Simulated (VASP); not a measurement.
# NbRu (Pm-3m) in VASP: a series of runs

Runs on NbRu. Level: PBEsol. Tasks: single point, relaxation of cell and atoms.

Everything below comes from runs of VASP 6.6.1. Logs are shortened: lines on timing, memory, paths and dates and some standing lists are left out, and cuts for length are marked.

**1. The cell of the first run**

Symmetry: Pm-3m, No. 221, cubic system. The conventional cell has a = 3.139 Å, b = 3.139 Å, c = 3.139 Å, α = 90.00°, β = 90.00°, γ = 90.00°. Within 3.6 Å of Nb (site symmetry m-3m) lie 8 Ru at 2.72 Å and 6 Nb at 3.14 Å. Ru (site symmetry m-3m) has 8 Nb at 2.72 Å and 6 Ru at 3.14 Å within 3.6 Å.

**2. Single point, PBEsol**

Input file INCAR:

```
SYSTEM = NbRu
  PREC = Accurate
  ENCUT = 520
  EDIFF = 1E-7
  ISMEAR = 0
  SIGMA = 0.1
  LREAL = .False.
  LASPH = .True.
  NELM = 100
  ALGO = Normal
  ISIF = 2
  LWAVE = .False.
  LCHARG = .True.
  GGA = PS
  LELF = .True.
  LVHAR = .True.
  NBANDS = 20
```

Input file KPOINTS:

```
regular mesh
0
Gamma
  14 14 14
  0 0 0
```

Input file POSCAR:

```
NbRu
1.0
    3.1391864224      0.0000000000      0.0000000000
    0.0000000000      3.1391864224      0.0000000000
    0.0000000000      0.0000000000      3.1391864224
Nb Ru
1 1
Direct
    0.0000000000      0.0000000000      0.0000000000
    0.5000000000      0.5000000000      0.5000000000
```

Potentials or basis: VASP PAW PBE potentials, release 64 (Nb_sv, Ru_pv).

The run is started by

```bash
cat potpaw_PBE.64/Nb_sv/POTCAR potpaw_PBE.64/Ru_pv/POTCAR > POTCAR
mpirun -np 1 vasp_std > vasp.out
```

OUTCAR:

```text
SYSTEM = NbRu
   PREC = Accurate
   ENCUT = 520
   EDIFF = 1E-7
   ISMEAR = 0
   LREAL = .False.
   LASPH = .True.
   NELM = 100
   ISIF = 2
   GGA = PS

 ion  position               nearest neighbor table
   1  0.000  0.000  0.000-   2 2.72   2 2.72   2 2.72   2 2.72   2 2.72   2 2.72   2 2.72   2 2.72

   2  0.500  0.500  0.500-   1 2.72   1 2.72   1 2.72   1 2.72   1 2.72   1 2.72   1 2.72   1 2.72

  LATTYP: Found a simple cubic cell.
 ALAT       =     3.1391864224

  Lattice vectors:

 A1 = (   3.1391864224,   0.0000000000,   0.0000000000)
 A2 = (   0.0000000000,   3.1391864224,   0.0000000000)
 A3 = (   0.0000000000,   0.0000000000,   3.1391864224)

Analysis of symmetry for initial positions (statically):
=====================================================================
 Subroutine PRICEL returns:
 Original cell was already a primitive cell.

 Routine SETGRP: Setting up the symmetry group for a
 simple cubic supercell.

 Subroutine GETGRP returns: Found 48 space group operations
 (whereof 48 operations were pure point group operations)
 out of a pool of 48 trial point group operations.

The static configuration has the point symmetry O_h .

Analysis of symmetry for dynamics (positions and initial velocities):
=====================================================================
 Subroutine PRICEL returns:
 Original cell was already a primitive cell.

 Routine SETGRP: Setting up the symmetry group for a
 simple cubic supercell.

 Subroutine GETGRP returns: Found 48 space group operations
 (whereof 48 operations were pure point group operations)
 out of a pool of 48 trial point group operations.

The dynamic configuration has the point symmetry O_h .

 Subroutine INISYM returns: Found 48 space group operations
 (whereof 48 operations are pure point group operations),
 and found     1 'primitive' translations

----------------------------------------------------------------------------------------

                                     Primitive cell

  volume of cell :      30.9351

  direct lattice vectors                    reciprocal lattice vectors
     3.139186422  0.000000000  0.000000000     0.318553875  0.000000000  0.000000000
     0.000000000  3.139186422  0.000000000     0.000000000  0.318553875  0.000000000
     0.000000000  0.000000000  3.139186422     0.000000000  0.000000000  0.318553875

  length of vectors
     3.139186422  3.139186422  3.139186422     0.318553875  0.318553875  0.318553875

  position of ions in fractional coordinates (direct lattice)
     0.000000000  0.000000000  0.000000000
     0.500000000  0.500000000  0.500000000

  ion indices of the primitive-cell ions
   primitive index   ion index
                 1           1
                 2           2

----------------------------------------------------------------------------------------

 KPOINTS: regular mesh

Automatic generation of k-mesh.
 Grid dimensions read from file:
 generate k-points for:   14   14   14

 Generating k-lattice:

  Cartesian coordinates                     Fractional coordinates (reciprocal lattice)
     0.022753848  0.000000000  0.000000000     0.071428571  0.000000000  0.000000000
     0.000000000  0.022753848  0.000000000     0.000000000  0.071428571  0.000000000
     0.000000000  0.000000000  0.022753848     0.000000000  0.000000000  0.071428571

  Length of vectors
     0.022753848  0.022753848  0.022753848

  Shift w.r.t. Gamma in fractional coordinates (k-lattice)
     0.000000000  0.000000000  0.000000000

 Subroutine IBZKPT returns following result:
 ===========================================

 Found    120 irreducible k-points:

 Following reciprocal coordinates:
            Coordinates               Weight
  0.000000  0.000000  0.000000      1.000000
  0.071429  0.000000  0.000000      6.000000
  0.142857  0.000000  0.000000      6.000000
  0.214286  0.000000  0.000000      6.000000
  0.285714  0.000000  0.000000      6.000000
  0.357143  0.000000  0.000000      6.000000
[... 16 lines left out ...]
  0.285714  0.214286  0.000000     24.000000
  0.357143  0.214286  0.000000     24.000000
 [... further k-points ...]
   k-points           NKPTS =    120   k-points in BZ     NKDIM =    120   number of bands    NBANDS=     20
   number of dos      NEDOS =    301   number of ions     NIONS =      2
   total plane-waves  NPLWV =  13824
   dimension x,y,z NGX =    24 NGY =   24 NGZ =   24
   dimension x,y,z NGXF=    48 NGYF=   48 NGZF=   48
   ions per type =               1   1
   NGX,Y,Z   is equivalent  to a cutoff of  12.71, 12.71, 12.71 a.u.
   NGXF,Y,Z  is equivalent  to a cutoff of  25.42, 25.42, 25.42 a.u.
 SYSTEM =  NbRu
   PREC   = accura    normal or accurate (medium, high low for compatibility)
   ISTART =      0    job   : 0-new  1-cont  2-samecut
   ICHARG =      2    charge: 1-file 2-atom 10-const
   ISPIN  =      1    spin polarized calculation?
   LNONCOLLINEAR =      F non collinear calculations
   LSORBIT =      F    spin-orbit coupling
   LASPH  =      T    aspherical Exc in radial PAW
   ENCUT  =  520.0 eV  38.22 Ry    6.18 a.u.   5.84  5.84  5.84*2*pi/ulx,y,z
   NELM   =    100;   NELMIN=  2; NELMDL= -5     # of ELM steps
   EDIFF  = 0.1E-06   stopping-criterion for ELM
   LREAL  =      F    real-space projection
   EDIFFG = 0.1E-05   stopping-criterion for IOM
   NSW    =      0    number of steps for IOM
   IBRION =     -1    ionic relax: 0-MD 1-quasi-New 2-CG
   NFREE  =      0    steps in history (QN), initial steepest desc. (CG)
   ISIF   =      2    stress and relaxation
   ISYM   =      2    0-nonsym 1-usesym 2-fastsym
   POTIM  = 0.5000    time-step for ionic-motion
   TEBEG  =    0.0;   TEEND  =   0.0 temperature during run
   PSTRESS=    0.0 pullay stress
   NELECT =      27.0000    total number of electrons
   NUPDOWN=      -1.0000    fix difference up-down
   EMIN   =  10.00;   EMAX   =-10.00  energy-range for DOS
   EFERMI =   0.00;   METHOD = LEGACY
   ISMEAR =     0;   SIGMA  =   0.10  broadening in eV -4-tet -1-fermi 0-gaus
   EFERMI_NEDOS =   21; number of points for ismear=-14 and -15
   IALGO  =     38    algorithm
   IMIX   =      4    mixing-type and parameters
     AMIX     =   0.40;   BMIX     =  1.00
     AMIX_MAG =   1.60;   BMIX_MAG =  1.00
  volume/ion in A,a.u.               =      15.47       104.38
  Fermi-wavevector in a.u.,A,eV,Ry     =   1.564512  2.956500 33.302963  2.447699
  Thomas-Fermi vector in A             =   2.667125
   LORBIT       =      0    0 simple, 1 ext, 2 COOP (PROOUT), +10 PAW based schemes
   GGA     = PS    functional components
   LHFCALC =     F    Hartree Fock is set to
   AEXX    =    0.0000 exact exchange contribution
   IVDW    =     0    specifies the selected vdW correction
   LEPSILON=     F    determine dielectric tensor
   LRPA    =     F    only Hartree local field effects (RPA)
 non-spin polarized calculation
 Gauss-broadening in eV      SIGMA  =   0.10
  energy-cutoff  :      520.00
  volume of cell :       30.94
 maximum number of plane-waves:       858
 NGX is ok and might be reduce to    24
   NGX = 11   NGY = 11   NGZ = 11

 number of electron      26.9999994 magnetization

 Free energy of the ion-electron system (eV)
  ---------------------------------------------------
  ext. energy  EPLUGINS =         0.00000000
  ---------------------------------------------------
  free energy    TOTEN  =       -21.42957834 eV

  energy without entropy =      -21.41295772  energy(sigma->0) =      -21.42126803

 E-fermi :  12.8829     XC(G=0): -13.4731

 val. band max:       12.8793088810   @ k =   0.4286   0.4286   0.3571
 cond. band min:      12.8860572973   @ k =   0.3571   0.2857   0.0714
 fundamental gap:      0.0067484163
 Fermi energy:        12.8829350175

 k-point     1 :       0.0000    0.0000    0.0000
  band No.  band energies     occupation
      1     -42.5704      2.00000
      2     -30.2186      2.00000
      3     -30.2186      2.00000
      4     -30.2186      2.00000
      5     -18.4477      2.00000
      6     -18.4477      2.00000
[... 12 lines left out ...]
     19      21.4425      0.00000
     20      21.4425      0.00000

 k-point     2 :       0.0714    0.0000    0.0000
  band No.  band energies     occupation
      1     -42.5689      2.00000
      2     -30.2235      2.00000
      3     -30.2177      2.00000
      4     -30.2177      2.00000
      5     -18.4712      2.00000
      6     -18.4474      2.00000
[... 12 lines left out ...]
     19      21.1077      0.00000
     20      21.8870      0.00000

 k-point     3 :       0.1429    0.0000    0.0000
  band No.  band energies     occupation
      1     -42.5647      2.00000
      2     -30.2373      2.00000
      3     -30.2152      2.00000
      4     -30.2152      2.00000
      5     -18.5365      2.00000
      6     -18.4468      2.00000
[... 12 lines left out ...]
     19      20.2634      0.00000
     20      22.9800      0.00000

 k-point     4 :       0.2143    0.0000    0.0000
  band No.  band energies     occupation
      1     -42.5587      2.00000
      2     -30.2571      2.00000
      3     -30.2116      2.00000
      4     -30.2116      2.00000
      5     -18.6299      2.00000
      6     -18.4459      2.00000
[... 12 lines left out ...]
     19      19.2113      0.00000
     20      23.1626      0.00000

 k-point     5 :       0.2857    0.0000    0.0000
  band No.  band energies     occupation
      1     -42.5520      2.00000
      2     -30.2789      2.00000
      3     -30.2077      2.00000
      4     -30.2077      2.00000
      5     -18.7320      2.00000
      6     -18.4448      2.00000
[... 12 lines left out ...]
     19      18.2245      0.00000
     20      23.1626      0.00000
[... 353 lines left out ...]
      6     -18.5108      2.00000
[... 12 lines left out ...]
     19      17.2582      0.00000
     20      23.1617      0.00000

 k-point    22 :       0.2143    0.2143    0.0000
  band No.  band energies     occupation
      1     -42.5453      2.00000
      2     -30.2645      2.00000
      3     -30.2472      2.00000
      4     -30.2056      2.00000
      5     -18.6357      2.00000
      6     -18.5865      2.00000
[... 12 lines left out ...]
     19      20.3279      0.00000
     20      22.7237      0.00000

 k-point    23 :       0.2857    0.2143    0.0000
  band No.  band energies     occupation
      1     -42.5377      2.00000
      2     -30.2836      2.00000
      3     -30.2525      2.00000
      4     -30.2022      2.00000
      5     -18.7093      2.00000
      6     -18.5950      2.00000
[... 12 lines left out ...]
     19      19.4740      0.00000
     20      23.2779      0.00000

 k-point    24 :       0.3571    0.2143    0.0000
  band No.  band energies     occupation
      1     -42.5308      2.00000
      2     -30.3044      2.00000
      3     -30.2536      2.00000
      4     -30.1991      2.00000
      5     -18.7881      2.00000
      6     -18.5890      2.00000
[... 12 lines left out ...]
     19      18.4040      0.00000
     20      23.1636      0.00000

 [... further k-points ...]

------------------------ aborting loop because EDIFF is reached ----------------------------------------

  FORCE on cell =-STRESS in cart. coord.  units (eV):
  Direction    XX          YY          ZZ          XY          YZ          ZX
  --------------------------------------------------------------------------------------
  -------------------------------------------------------------------------------------
  Total       -0.0493424     -0.0493424     -0.0493424     -0.0000000      0.0000000     -0.0000000
  in kB       -2.5555210     -2.5555210     -2.5555210     -0.0000000      0.0000000     -0.0000000
  external PRESSURE =      -2.5555210 kB  Pullay stress =       0.0000000 kB

 VOLUME and BASIS-vectors are now :
 -----------------------------------------------------------------------------
  energy-cutoff  :      520.00
  volume of cell :       30.94
      direct lattice vectors                 reciprocal lattice vectors
     3.139186422  0.000000000  0.000000000     0.318553875  0.000000000  0.000000000
     0.000000000  3.139186422  0.000000000     0.000000000  0.318553875  0.000000000
     0.000000000  0.000000000  3.139186422     0.000000000  0.000000000  0.318553875

 POSITION                                       TOTAL-FORCE (eV/Angst)
 -----------------------------------------------------------------------------------
      0.00000      0.00000      0.00000         0.000000      0.000000      0.000000
      1.56959      1.56959      1.56959         0.000000      0.000000      0.000000
 -----------------------------------------------------------------------------------
    total drift:                                0.000000      0.000000     -0.000000

  FREE ENERGIE OF THE ION-ELECTRON SYSTEM (eV)
  ---------------------------------------------------
  free  energy   TOTEN  =       -21.4295783427 eV

  energy  without entropy=      -21.4129577168  energy(sigma->0) =      -21.42126803
```

It took 39 s on 1 thread of AMD EPYC 9R45 (Zen 5), shared host; peak memory 0.16 GiB.

What came out:

- Free energy: -21.4296 eV
- Pressure: -0.3 GPa
- Band gap on the k mesh: zero (an odd number of electrons rules out a gap without spin polarisation)

Caveat: the PAW data sets were made with another functional, which shifts forces and pressure a little.

[end of part 1 of 3]
